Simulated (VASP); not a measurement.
**CdO (Monteponite): relaxed cell and zone-centre modes**

What lattice and vibrations does CdO (Monteponite) have at one level of theory? The starting structure is a measured crystal structure from the Crystallography Open Database. All runs use PBEsol.

Program: VASP 6.6.1. Level of theory: Kohn-Sham DFT with plane waves and PAW; PBEsol. Results are calculated unless marked as measured.

### Step 1. The structure

Symmetry: Fm-3m, No. 225, cubic system. Conventional cell: a = 4.695 Å, b = 4.695 Å, c = 4.695 Å, α = 90.00°, β = 90.00°, γ = 90.00°. Nearest to Cd lie 6 O at 2.35 Å. Nearest to O lie 6 Cd at 2.35 Å. Farther neighbours and most contacts between anions are not listed.

Coordinates:

```cif
data_structure
_symmetry_space_group_name_H-M 'P 1'
_symmetry_Int_Tables_number 1
_cell_length_a 3.3201
_cell_length_b 3.3201
_cell_length_c 3.3201
_cell_angle_alpha 60.000
_cell_angle_beta 60.000
_cell_angle_gamma 60.000
_cell_volume 25.88
loop_
_atom_site_label
_atom_site_type_symbol
_atom_site_fract_x
_atom_site_fract_y
_atom_site_fract_z
_atom_site_occupancy
Cd1 Cd 0.00000 0.00000 0.00000 1
O2 O 0.50000 0.50000 0.50000 1
```

### Step 2. Relaxation

This run starts from the cell of an earlier relaxation, which isn't shown; the restart sets up the plane waves anew.

Contents of INCAR:

```
SYSTEM = CdO
PREC = Accurate
ENCUT = 560
EDIFF = 1E-07
NELM = 100
ISMEAR = 0
SIGMA = 0.05
LREAL = .FALSE.
ALGO = Normal
GGA = PS
NBANDS = 15
LORBIT = 11
LWAVE = .FALSE.
LCHARG = .FALSE.
KPAR = 4
IBRION = 2
NSW = 50
ISIF = 3
EDIFFG = -0.002
```

Contents of POSCAR:

```
CdO
1.0
    0.0000000000      2.3529552791      2.3529552791
    2.3529552791      0.0000000000      2.3529552791
    2.3529552791      2.3529552791      0.0000000000
Cd O
1 1
Direct
    0.0000000000      0.0000000000      0.0000000000
    0.5000000000      0.5000000000      0.5000000000
```

Contents of KPOINTS:

```
Automatic mesh
0
Gamma
12 12 12
0 0 0
```

Potentials, in the order of the species: Cd and O (PBE family, release 64).

The run is started by

```bash
$ mpirun -np 4 vasp_std
```

The program printed:

```text
[banner, memory and clock lines left out]
running    4 mpi-ranks, on    1 nodes
 distrk:  each k-point on    1 cores,    4 groups
 distr:  one band on    1 cores,    1 groups

 POSCAR found type information on POSCAR CdO
 POSCAR found :  2 types and       2 ions
|                                                                             |
|               ----> ADVICE to this user running VASP <----                  |
|                                                                             |
|     You enforced a specific xc type in the INCAR file but a different       |
|     [... a line on the potential file left out ...]
|     I HOPE YOU KNOW WHAT YOU ARE DOING!                                     |
|                                                                             |

 LDA part: xc-table for (Slater+PW92), standard interpolation
 POSCAR, INCAR and KPOINTS ok, starting setup
 FFT: planning ... GRIDC
 FFT: planning ... GRID_SOFT
 FFT: planning ... GRID
 WAVECAR not read
 entering main loop
       N       E                     dE             d eps       ncg     rms          rms(c)
DAV:   1     0.118966516582E+03    0.11897E+03   -0.10865E+04  2272   0.130E+03
DAV:   2    -0.632305480155E+01   -0.12529E+03   -0.11587E+03  2475   0.307E+02
DAV:   3    -0.100654286542E+02   -0.37424E+01   -0.37343E+01  2524   0.586E+01
DAV:   4    -0.100753164198E+02   -0.98878E-02   -0.98876E-02  2692   0.290E+00
DAV:   5    -0.100753436493E+02   -0.27230E-04   -0.27230E-04  2713   0.138E-01    0.989E+00
DAV:   6    -0.857721343913E+01    0.14981E+01   -0.44369E+00  2954   0.381E+01    0.897E+00
DAV:   7    -0.852945339529E+01    0.47760E-01   -0.59567E-01  2258   0.781E+00    0.470E+00
DAV:   8    -0.850845612857E+01    0.20997E-01   -0.10985E-01  2279   0.299E+00    0.642E-01
DAV:   9    -0.850461928206E+01    0.38368E-02   -0.78451E-03  2482   0.922E-01    0.133E-01
DAV:  10    -0.850458720111E+01    0.32081E-04   -0.10952E-03  2328   0.331E-01    0.507E-02
DAV:  11    -0.850461038901E+01   -0.23188E-04   -0.45025E-05  2664   0.705E-02    0.124E-02
DAV:  12    -0.850460790210E+01    0.24869E-05   -0.67168E-06  2613   0.341E-02    0.368E-03
DAV:  13    -0.850460780994E+01    0.92157E-07   -0.34775E-07  2468   0.675E-03
   1 F= -.85046078E+01 E0= -.85045648E+01  d E =-.850461E+01
 curvature:   0.00 expect dE= 0.000E+00 dE for cont linesearch  0.000E+00
 trial: gam= 0.00000 g(F)=  0.130E-59 g(S)=  0.110E-07 ort = 0.000E+00 (trialstep = 0.100E+01)
 search vector abs. value=  0.111E-07
 reached required accuracy - stopping structural energy minimisation
```

Elapsed: 6.4 s, on 4 MPI ranks of Intel Xeon Platinum 8488C (Sapphire Rapids), shared host; peak memory 0.67 GiB; 23 s of CPU time.

Lines that name or quote the potential files are left out of all logs, and their timing lines are given in words.

Parts of OUTCAR (step 2):

```text
ion  position               nearest neighbor table
   1  0.000  0.000  0.000-   2 2.35   2 2.35   2 2.35   2 2.35   2 2.35   2 2.35
   2  0.500  0.500  0.500-   1 2.35   1 2.35   1 2.35   1 2.35   1 2.35   1 2.35

  LATTYP: Found a face centered cubic cell.
 ALAT       =     4.7059105582

 Subroutine GETGRP returns: Found 48 space group operations
 (whereof 48 operations were pure point group operations)

The static configuration has the point symmetry O_h .

 Found     72 irreducible k-points:

   k-points           NKPTS =     72   k-points in BZ     NKDIM =     72   number of bands    NBANDS=     15

   dimension x,y,z NGX =    28 NGY =   28 NGZ =   28
   dimension x,y,z NGXF=    56 NGYF=   56 NGZF=   56

   ENCUT  =  560.0 eV  41.16 Ry    6.42 a.u.   6.42  6.42  6.42*2*pi/ulx,y,z

   NELECT =      18.0000    total number of electrons

 k-points in reciprocal lattice and weights: Automatic mesh
   0.00000000  0.00000000  0.00000000       0.001
   0.08333333  0.00000000  0.00000000       0.005
   0.16666667  0.00000000  0.00000000       0.005
   0.25000000  0.00000000  0.00000000       0.005
   0.33333333  0.00000000  0.00000000       0.005
   0.41666667  0.00000000  0.00000000       0.005
   0.50000000  0.00000000  0.00000000       0.002
   0.08333333  0.08333333  0.00000000       0.003
   0.16666667  0.08333333  0.00000000       0.014
[...]
-0.33333333  0.50000000  0.16666667       0.007
  -0.25000000  0.50000000  0.25000000       0.003

 average (electrostatic) potential at core
       1 -37.6188       2 -72.0577

 E-fermi :   1.8927

 k-point     1 :       0.0000    0.0000    0.0000
  band No.  band energies     occupation
    ...
      6      -4.5071      2.00000
      7       0.4979      2.00000
      8       0.4979      2.00000
      9       0.4979      2.00000
     10       1.3020      2.00000
     11      16.6031      0.00000
     12      18.6948      0.00000
     13      18.6948      0.00000
     14      18.6948      0.00000
     15      19.8427      0.00000

 k-point     2 :       0.0833    0.0000    0.0000
  band No.  band energies     occupation
    ...
      5      -4.5585      2.00000
      6      -4.5585      2.00000
      7      -0.2365      2.00000
      8       0.5960      2.00000
      9       0.5960      2.00000
     10       2.1345      0.00000
     11      15.6778      0.00000
     12      18.0806      0.00000
     13      18.0806      0.00000
     14      18.1499      0.00000
    ...

 k-point     3 :       0.1667    0.0000    0.0000
  band No.  band energies     occupation
    ...
      5      -4.5956      2.00000
      6      -4.5956      2.00000
      7      -1.0723      2.00000
      8       0.8554      2.00000
      9       0.8554      2.00000
     10       3.2778      0.00000
     11      13.7868      0.00000
     12      16.8543      0.00000
     13      16.8543      0.00000
     14      18.1099      0.00000
    ...

  Total        0.0003901      0.0003901      0.0003901      0.0000000      0.0000000      0.0000000
  in kB        0.0239867      0.0239867      0.0239867      0.0000000      0.0000000      0.0000000
  external PRESSURE =       0.0239867 kB  Pullay stress =       0.0000000 kB

  energy-cutoff  :      560.00
  volume of cell :       26.05
      direct lattice vectors                 reciprocal lattice vectors
     0.000000000  2.352955279  2.352955279    -0.212498726  0.212498726  0.212498726
     2.352955279  0.000000000  2.352955279     0.212498726 -0.212498726  0.212498726
     2.352955279  2.352955279  0.000000000     0.212498726  0.212498726 -0.212498726

 POSITION                                       TOTAL-FORCE (eV/Angst)
 -----------------------------------------------------------------------------------
      0.00000      0.00000      0.00000        -0.000000     -0.000000     -0.000000
      2.35296      2.35296      2.35296         0.000000      0.000000      0.000000
 -----------------------------------------------------------------------------------
    total drift:                                0.000000      0.000000      0.000000

  FREE ENERGIE OF THE ION-ELECTRON SYSTEM (eV)
  ---------------------------------------------------
  free  energy   TOTEN  =        -8.5046078099 eV

  energy  without entropy=       -8.5045218089  energy(sigma->0) =       -8.50456481

 reached required accuracy - stopping structural energy minimisation

 total charge
# of ion       s       p       d       tot
------------------------------------------
    1        0.339   0.260   9.646  10.245
    2        1.567   3.335   0.000   4.902
--------------------------------------------------
tot          1.906   3.595   9.646  15.146

[... 3 further parts left out ...]
```

CONTCAR:

```
CdO
   1.00000000000000
     0.0000000000000000    2.3529552791000001    2.3529552791000001
     2.3529552791000001    0.0000000000000000    2.3529552791000001
     2.3529552791000001    2.3529552791000001    0.0000000000000000
  Cd              O
     1     1
Direct
     0.0000000000000000    0.0000000000000000    0.0000000000000000
     0.5000000000000000    0.5000000000000000    0.5000000000000000
```

The PAW data sets were made with PBE, which is usual practice but a small mismatch for other functionals. The run keeps the 48 symmetry operations of its start, so it cannot find a distortion of lower symmetry.

The relaxed cell holds 13.027 Å³ an atom, with a = 4.706 Å (+0.2 % against the database cell). Pressures at 0.985 and 1.015 times this volume, from two more relaxations that aren't shown, give a bulk modulus of 145.7 GPa.

### Step 3. Modes of the relaxed cell

Edit INCAR of step 2 so:

```diff
@@ -3,3 +3,3 @@
 ENCUT = 560
-EDIFF = 1E-07
+EDIFF = 1E-08
 NELM = 100
@@ -15,5 +15,3 @@
 KPAR = 4
-IBRION = 2
-NSW = 50
-ISIF = 3
-EDIFFG = -0.002
+IBRION = 8
+ISIF = 2
```

POSCAR is that of step 2.

Contents of KPOINTS:

```
Automatic mesh
0
Gamma
16 16 16
0 0 0
```

The run is started by

```bash
$ mpirun -np 4 vasp_std
```

The program printed:

```text
[banner, memory and clock lines left out]
running    4 mpi-ranks, on    1 nodes
[...]
[... a notice as in an earlier step ...]

 LDA part: xc-table for (Slater+PW92), standard interpolation
 POSCAR, INCAR and KPOINTS ok, starting setup
[...]
entering main loop
       N       E                     dE             d eps       ncg     rms          rms(c)
DAV:   1     0.117199585307E+03    0.11720E+03   -0.10990E+04  4621   0.130E+03
DAV:   2    -0.641334167921E+01   -0.12361E+03   -0.11328E+03  4868   0.305E+02
DAV:   3    -0.100659376472E+02   -0.36526E+01   -0.36440E+01  5099   0.577E+01
DAV:   4    -0.100753338949E+02   -0.93962E-02   -0.93960E-02  5316   0.286E+00
[...]
DAV:  13    -0.850438357175E+01    0.84439E-07   -0.36888E-07  5029   0.689E-03    0.121E-03
DAV:  14    -0.850438351113E+01    0.60614E-07   -0.65278E-08  5232   0.251E-03    0.451E-04
DAV:  15    -0.850438350873E+01    0.23997E-08   -0.18736E-09  2651   0.435E-04
   1 F= -.85043835E+01 E0= -.85042695E+01  d E =-.228102E-03
[...]
RMM:  10    -0.425752417648E+00    0.17416E-06    0.29498E-10 17947   0.285E-05    0.792E-06
RMM:  11    -0.425752440538E+00   -0.22889E-07    0.51708E-10 17540   0.137E-05    0.337E-07
RMM:  12    -0.425752441380E+00   -0.84216E-09    0.13364E-09 11195   0.579E-06    0.154E-07
 first order change of Fermi-energy  -0.43258E-03
 force on displaced ion       1 direction 1 :  -3.491   0.000   0.000
 Linear response progress:
  Degree of freedom:   2/  2
       N       E                     dE             d eps       ncg     rms          rms(c)
RMM:   1    -0.358245999421E+00   -0.35825E+00    0.34163E-01 20527   0.357E+00
RMM:   2    -0.356521440331E+00    0.17246E-02   -0.20645E-03 15757   0.411E-01    0.912E-02
RMM:   3    -0.357333348184E+00   -0.81191E-03   -0.15323E-04 15738   0.868E-02    0.516E-02
RMM:   4    -0.358412410688E+00   -0.10791E-02   -0.15118E-04 15756   0.863E-02    0.129E-02
[...]
RMM:   9    -0.358382328365E+00    0.53098E-06    0.64447E-11 17530   0.715E-05    0.161E-05
RMM:  10    -0.358382166851E+00    0.16151E-06    0.95845E-11 16979   0.267E-05    0.648E-06
RMM:  11    -0.358382176586E+00   -0.97347E-08    0.52679E-11 14911   0.929E-06    0.589E-07
 first order change of Fermi-energy   0.17879E-02
 force on displaced ion       2 direction 1 :  -3.491   0.000   0.000
 Linear response finished
```

It took 81 s on 4 MPI ranks; peak memory 1.7 GiB; 5.3 min of CPU time.

OUTCAR, selected parts (step 3):

```text
  Total        0.0049327      0.0049327      0.0049327      0.0000000      0.0000000     -0.0000000
  in kB        0.3033355      0.3033355      0.3033355      0.0000000      0.0000000     -0.0000000
  external PRESSURE =       0.3033355 kB  Pullay stress =       0.0000000 kB

 POSITION                                       TOTAL-FORCE (eV/Angst)
 -----------------------------------------------------------------------------------
      0.00000      0.00000      0.00000         0.000000     -0.000000     -0.000000
      2.35296      2.35296      2.35296        -0.000000      0.000000      0.000000
 -----------------------------------------------------------------------------------
    total drift:                                0.000000      0.000000      0.000000

[... 1 part as in an earlier step ...]

[... 1 further part left out ...]
```

The zone-centre modes at 13.027 Å³ an atom are T1u 260.3 cm⁻¹.

(Part 1 of 2 ends here.)

[Lines on the potential files, build, host, timing and source positions are cut from VASP's logs without a mark.]

[Logs are printed without paths, hosts, clocks, repeated set-up lines and the standing remarks that a program may print on its own settings, such as how far it seeks lower states.]

[Hosts, paths, dates, database ids (printed as entryN), source tags and the programs' standing remarks are cut or masked in the printed files.]
